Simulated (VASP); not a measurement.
# BaMg2 (P6_3/mmc) in VASP: single point with PBE

Aim: the single point of BaMg2 with PBE.

Program: VASP 6.6.1. These are calculated values, not measurements. Logs are shortened: lines on timing, memory, paths and dates and some standing lists are left out, and cuts for length are marked.

## 1. Starting point

It takes space group P6_3/mmc (No. 194, hexagonal). Conventional cell: a = 6.654 Å, b = 6.654 Å, c = 10.567 Å, α = 90.00°, β = 90.00°, γ = 120.00°. Around Ba (site symmetry 3m) lie 12 Mg at 3.80 to 3.91 Å and 4 Ba at 4.02 to 4.09 Å. Mg (site symmetry mm2) is surrounded by 6 Mg at 3.22 to 3.43 Å. Mg (site symmetry -3m) is surrounded by 6 Mg at 3.23 Å.

The cell comes from a database or a generator and needn't be the stable form of this composition.

## 2. Single point, PBE

File INCAR:

```
SYSTEM = BaMg2
PREC = Accurate
ENCUT = 520
EDIFF = 1E-7
ISMEAR = 0
SIGMA = 0.1
LREAL = .False.
LASPH = .True.
NELM = 100
ALGO = Fast
ISIF = 2
LWAVE = .False.
LCHARG = .False.
GGA = PE
NBANDS = 40
```

File KPOINTS:

```
Automatic mesh
0
Gamma
  6 6 4
  0 0 0
```

File POSCAR:

```
BaMg2
1.0
    6.6539314526      0.0000000000      0.0000000000
   -3.3269657263      5.7624736730      0.0000000000
    0.0000000000      0.0000000000     10.5669769264
Ba Mg
4 8
Direct
    0.3333333333      0.6666666667      0.4434564921
    0.6666666667      0.3333333333      0.9434564921
    0.6666666667      0.3333333333      0.5565435079
    0.3333333333      0.6666666667      0.0565435079
    0.1613923622      0.3227847243      0.7500000000
    0.8386076378      0.1613923622      0.2500000000
    0.3227847243      0.1613923622      0.2500000000
    0.6772152757      0.8386076378      0.7500000000
    0.0000000000      0.0000000000      0.0000000000
    0.0000000000      0.0000000000      0.5000000000
    0.8386076378      0.6772152757      0.2500000000
    0.1613923622      0.8386076378      0.7500000000
```

Potentials or basis: VASP PAW PBE potentials, release 64 (Ba_sv, Mg).

Run with:

```bash
> cat potpaw_PBE.64/Ba_sv/POTCAR potpaw_PBE.64/Mg/POTCAR > POTCAR
> mpirun -np 1 vasp_std > vasp.out
```

OUTCAR:

```text
SYSTEM = BaMg2
   PREC = Accurate
   ENCUT = 520
   EDIFF = 1E-7
   ISMEAR = 0
   LREAL = .False.
   LASPH = .True.
   NELM = 100
   ISIF = 2
   GGA = PE

 ion  position               nearest neighbor table
   1  0.333  0.667  0.443-  12 3.80   8 3.80   5 3.80  10 3.89  10 3.89  10 3.89  11 3.91  11 3.91
                             7 3.91   6 3.91   6 3.91   7 3.91   3 4.02   3 4.02   3 4.02   4 4.09
   2  0.667  0.333  0.943-   6 3.80   7 3.80  11 3.80   9 3.89   9 3.89   9 3.89   5 3.91   5 3.91
                             8 3.91  12 3.91  12 3.91   8 3.91   4 4.02   4 4.02   4 4.02   3 4.09
   3  0.667  0.333  0.557-   6 3.80   7 3.80  11 3.80  10 3.89  10 3.89  10 3.89   5 3.91   5 3.91
                             8 3.91  12 3.91  12 3.91   8 3.91   1 4.02   1 4.02   1 4.02   2 4.09
   4  0.333  0.667  0.057-  12 3.80   8 3.80   5 3.80   9 3.89   9 3.89   9 3.89  11 3.91  11 3.91
                             7 3.91   6 3.91   6 3.91   7 3.91   2 4.02   2 4.02   2 4.02   1 4.09
   5  0.161  0.323  0.750-   8 3.22  12 3.22  10 3.23   9 3.23   8 3.43  12 3.43   1 3.80   4 3.80
                             3 3.91   2 3.91   3 3.91   2 3.91
   6  0.839  0.161  0.250-   7 3.22  11 3.22  10 3.23   9 3.23   7 3.43  11 3.43   3 3.80   2 3.80
                             4 3.91   1 3.91   1 3.91   4 3.91
   7  0.323  0.161  0.250-   6 3.22  11 3.22  10 3.23   9 3.23   6 3.43  11 3.43   2 3.80   3 3.80
                             1 3.91   4 3.91   1 3.91   4 3.91
   8  0.677  0.839  0.750-  12 3.22   5 3.22  10 3.23   9 3.23  12 3.43   5 3.43   1 3.80   4 3.80
                             3 3.91   2 3.91   2 3.91   3 3.91
   9  0.000  0.000  0.000-   7 3.23   8 3.23   5 3.23  11 3.23   6 3.23  12 3.23   2 3.89   4 3.89
                             2 3.89   4 3.89   2 3.89   4 3.89
  10  0.000  0.000  0.500-   7 3.23   8 3.23   5 3.23  11 3.23   6 3.23  12 3.23   1 3.89   3 3.89
                             3 3.89   1 3.89   3 3.89   1 3.89
  11  0.839  0.677  0.250-   6 3.22   7 3.22   9 3.23  10 3.23   6 3.43   7 3.43   2 3.80   3 3.80
                             1 3.91   4 3.91   4 3.91   1 3.91
  12  0.161  0.839  0.750-   8 3.22   5 3.22   9 3.23  10 3.23   8 3.43   5 3.43   4 3.80   1 3.80
                             2 3.91   3 3.91   3 3.91   2 3.91

  LATTYP: Found a hexagonal cell.
 ALAT       =     6.6539314526
 C/A-ratio  =     1.5880802202

  Lattice vectors:

 A1 = (   6.6539314526,   0.0000000000,   0.0000000000)
 A2 = (  -3.3269657263,   5.7624736730,   0.0000000000)
 A3 = (   0.0000000000,   0.0000000000,  10.5669769264)

Analysis of symmetry for initial positions (statically):
=====================================================================
 Subroutine PRICEL returns:
 Original cell was already a primitive cell.

 Routine SETGRP: Setting up the symmetry group for a
 hexagonal supercell.

 Subroutine GETGRP returns: Found 24 space group operations
 (whereof 12 operations were pure point group operations)
 out of a pool of 24 trial point group operations.

The static configuration has the point symmetry D_3d.
 The point group associated with its full space group is D_6h.

Analysis of symmetry for dynamics (positions and initial velocities):
=====================================================================
 Subroutine PRICEL returns:
 Original cell was already a primitive cell.

 Routine SETGRP: Setting up the symmetry group for a
 hexagonal supercell.

 Subroutine GETGRP returns: Found 24 space group operations
 (whereof 12 operations were pure point group operations)
 out of a pool of 24 trial point group operations.

The dynamic configuration has the point symmetry D_3d.
 The point group associated with its full space group is D_6h.

 Subroutine INISYM returns: Found 24 space group operations
 (whereof 12 operations are pure point group operations),
 and found     1 'primitive' translations

----------------------------------------------------------------------------------------

                                     Primitive cell

  volume of cell :     405.1707

  direct lattice vectors                    reciprocal lattice vectors
     6.653931453  0.000000000  0.000000000     0.150287091  0.086768292  0.000000000
    -3.326965726  5.762473673  0.000000000     0.000000000  0.173536585  0.000000000
     0.000000000  0.000000000 10.566976926     0.000000000  0.000000000  0.094634445

  length of vectors
[... 43 lines left out ...]
     0.000000000  0.028922764  0.000000000     0.000000000  0.166666667  0.000000000
     0.000000000  0.000000000  0.023658611     0.000000000  0.000000000  0.250000000

  Length of vectors
     0.028922764  0.028922764  0.023658611

  Shift w.r.t. Gamma in fractional coordinates (k-lattice)
     0.000000000  0.000000000  0.000000000

 Subroutine IBZKPT returns following result:
 ===========================================

 Found     21 irreducible k-points:

 Following reciprocal coordinates:
            Coordinates               Weight
  0.000000  0.000000  0.000000      1.000000
  0.166667 -0.000000  0.000000      6.000000
  0.333333  0.000000  0.000000      6.000000
  0.500000  0.000000  0.000000      3.000000
  0.166667  0.166667  0.000000      6.000000
  0.333333  0.166667  0.000000     12.000000
[... 13 lines left out ...]
  0.333333  0.166667  0.500000     12.000000
  0.333333  0.333333  0.500000      2.000000
   k-points           NKPTS =     21   k-points in BZ     NKDIM =     21   number of bands    NBANDS=     40
   number of dos      NEDOS =    301   number of ions     NIONS =     12
   total plane-waves  NPLWV = 200000
   dimension x,y,z NGX =    50 NGY =   50 NGZ =   80
   dimension x,y,z NGXF=   100 NGYF=  100 NGZF=  160
   ions per type =               4   8
   NGX,Y,Z   is equivalent  to a cutoff of  12.49, 12.49, 12.59 a.u.
   NGXF,Y,Z  is equivalent  to a cutoff of  24.98, 24.98, 25.17 a.u.
 SYSTEM =  BaMg2
   PREC   = accura    normal or accurate (medium, high low for compatibility)
   ISTART =      0    job   : 0-new  1-cont  2-samecut
   ICHARG =      2    charge: 1-file 2-atom 10-const
   ISPIN  =      1    spin polarized calculation?
   LNONCOLLINEAR =      F non collinear calculations
   LSORBIT =      F    spin-orbit coupling
   LASPH  =      T    aspherical Exc in radial PAW
   ENCUT  =  520.0 eV  38.22 Ry    6.18 a.u.  12.37 12.37 19.65*2*pi/ulx,y,z
   NELM   =    100;   NELMIN=  2; NELMDL= -5     # of ELM steps
   EDIFF  = 0.1E-06   stopping-criterion for ELM
   LREAL  =      F    real-space projection
   EDIFFG = 0.1E-05   stopping-criterion for IOM
   NSW    =      0    number of steps for IOM
   IBRION =     -1    ionic relax: 0-MD 1-quasi-New 2-CG
   NFREE  =      0    steps in history (QN), initial steepest desc. (CG)
   ISIF   =      2    stress and relaxation
   ISYM   =      2    0-nonsym 1-usesym 2-fastsym
   POTIM  = 0.5000    time-step for ionic-motion
   TEBEG  =    0.0;   TEEND  =   0.0 temperature during run
   PSTRESS=    0.0 pullay stress
   NELECT =      56.0000    total number of electrons
   NUPDOWN=      -1.0000    fix difference up-down
   EMIN   =  10.00;   EMAX   =-10.00  energy-range for DOS
   EFERMI =   0.00;   METHOD = LEGACY
   ISMEAR =     0;   SIGMA  =   0.10  broadening in eV -4-tet -1-fermi 0-gaus
   EFERMI_NEDOS =   21; number of points for ismear=-14 and -15
   IALGO  =     68    algorithm
   IMIX   =      4    mixing-type and parameters
     AMIX     =   0.40;   BMIX     =  1.00
     AMIX_MAG =   1.60;   BMIX_MAG =  1.00
  volume/ion in A,a.u.               =      33.76       227.85
  Fermi-wavevector in a.u.,A,eV,Ry     =   0.846431  1.599522  9.747829  0.716445
  Thomas-Fermi vector in A             =   1.961777
   LORBIT       =      0    0 simple, 1 ext, 2 COOP (PROOUT), +10 PAW based schemes
   GGA     = PE    functional components
   LHFCALC =     F    Hartree Fock is set to
   AEXX    =    0.0000 exact exchange contribution
   IVDW    =     0    specifies the selected vdW correction
   LEPSILON=     F    determine dielectric tensor
   LRPA    =     F    only Hartree local field effects (RPA)
 non-spin polarized calculation
 RMM-DIIS sequential band-by-band and
 Gauss-broadening in eV      SIGMA  =   0.10
  energy-cutoff  :      520.00
  volume of cell :      405.17
 maximum number of plane-waves:     10984
 NGX is ok and might be reduce to    50
   NGX = 25   NGY = 25   NGZ = 39

 number of electron      56.0000001 magnetization

 Free energy of the ion-electron system (eV)
  ---------------------------------------------------
  ext. energy  EPLUGINS =         0.00000000
  ---------------------------------------------------
  free energy    TOTEN  =       -20.74109936 eV

  energy without entropy =      -20.68511040  energy(sigma->0) =      -20.71310488

 E-fermi :   2.1947     XC(G=0):  -8.1681

 val. band max:        2.1807143009   @ k =   0.1667   0.1667   0.2500
 cond. band min:       2.2176240170   @ k =   0.3333   0.0000   0.5000
 fundamental gap:      0.0369097161
 Fermi energy:         2.1946763524

 k-point     1 :       0.0000    0.0000    0.0000
  band No.  band energies     occupation
      1     -26.2358      2.00000
      2     -26.2156      2.00000
      3     -26.1622      2.00000
      4     -26.1420      2.00000
      5     -11.6325      2.00000
      6     -11.6325      2.00000
[... 892 lines left out ...]
     39       4.2514      0.00000
     40       4.2537      0.00000

------------------------ aborting loop because EDIFF is reached ----------------------------------------

  FORCE on cell =-STRESS in cart. coord.  units (eV):
  Direction    XX          YY          ZZ          XY          YZ          ZX
  --------------------------------------------------------------------------------------
  -------------------------------------------------------------------------------------
  Total        0.2816964      0.2816964      0.1604641     -0.0000000     -0.0000000      0.0000000
  in kB        1.1139194      1.1139194      0.6345273     -0.0000000     -0.0000000      0.0000000
  external PRESSURE =       0.9541221 kB  Pullay stress =       0.0000000 kB

 VOLUME and BASIS-vectors are now :
 -----------------------------------------------------------------------------
  energy-cutoff  :      520.00
  volume of cell :      405.17
      direct lattice vectors                 reciprocal lattice vectors
     6.653931453  0.000000000  0.000000000     0.150287091  0.086768292  0.000000000
    -3.326965726  5.762473673  0.000000000     0.000000000  0.173536585  0.000000000
     0.000000000  0.000000000 10.566976926     0.000000000  0.000000000  0.094634445

 POSITION                                       TOTAL-FORCE (eV/Angst)
 -----------------------------------------------------------------------------------
     -0.00000      3.84165      4.68599        -0.000000     -0.000000     -0.006114
      3.32697      1.92082      9.96948        -0.000000     -0.000000     -0.006114
      3.32697      1.92082      5.88098        -0.000000     -0.000000      0.006114
     -0.00000      3.84165      0.59749        -0.000000     -0.000000      0.006114
      0.00000      1.86004      7.92523        -0.000000      0.000816      0.000000
      5.04309      0.93002      2.64174        -0.000706      0.000408      0.000000
      1.61084      0.93002      2.64174         0.000706      0.000408      0.000000
      1.71613      4.83245      7.92523        -0.000706     -0.000408     -0.000000
      0.00000      0.00000      0.00000        -0.000000     -0.000000     -0.000000
      0.00000      0.00000      5.28349        -0.000000     -0.000000     -0.000000
      3.32697      3.90244      2.64174        -0.000000     -0.000816     -0.000000
     -1.71613      4.83245      7.92523         0.000706     -0.000408     -0.000000
 -----------------------------------------------------------------------------------
    total drift:                               -0.000000      0.000000     -0.000000

  FREE ENERGIE OF THE ION-ELECTRON SYSTEM (eV)
  ---------------------------------------------------
  free  energy   TOTEN  =       -20.7410993616 eV

  energy  without entropy=      -20.6851103989  energy(sigma->0) =      -20.71310488
```

Run time: 10 min. Hardware: 1 thread of AMD EPYC 9R45 (Zen 5), shared host; peak memory 0.59 GiB.

What came out:

```
Free energy            : -20.7411 eV
Pressure               : 0.1 GPa
Largest force          : 0.006 eV/Å
Band gap on the k mesh : none (metal or under the smearing width)
```

Forces on the atoms (eV/Å):
```
Ba   0.000  0.000 -0.006
Ba   0.000  0.000 -0.006
Ba   0.000  0.000  0.006
Ba   0.000  0.000  0.006
Mg   0.000  0.001  0.000
Mg  -0.001  0.000  0.000
Mg   0.001  0.000  0.000
Mg  -0.001  0.000  0.000
Mg   0.000  0.000  0.000
Mg   0.000  0.000  0.000
Mg   0.000 -0.001  0.000
Mg   0.001  0.000  0.000
```
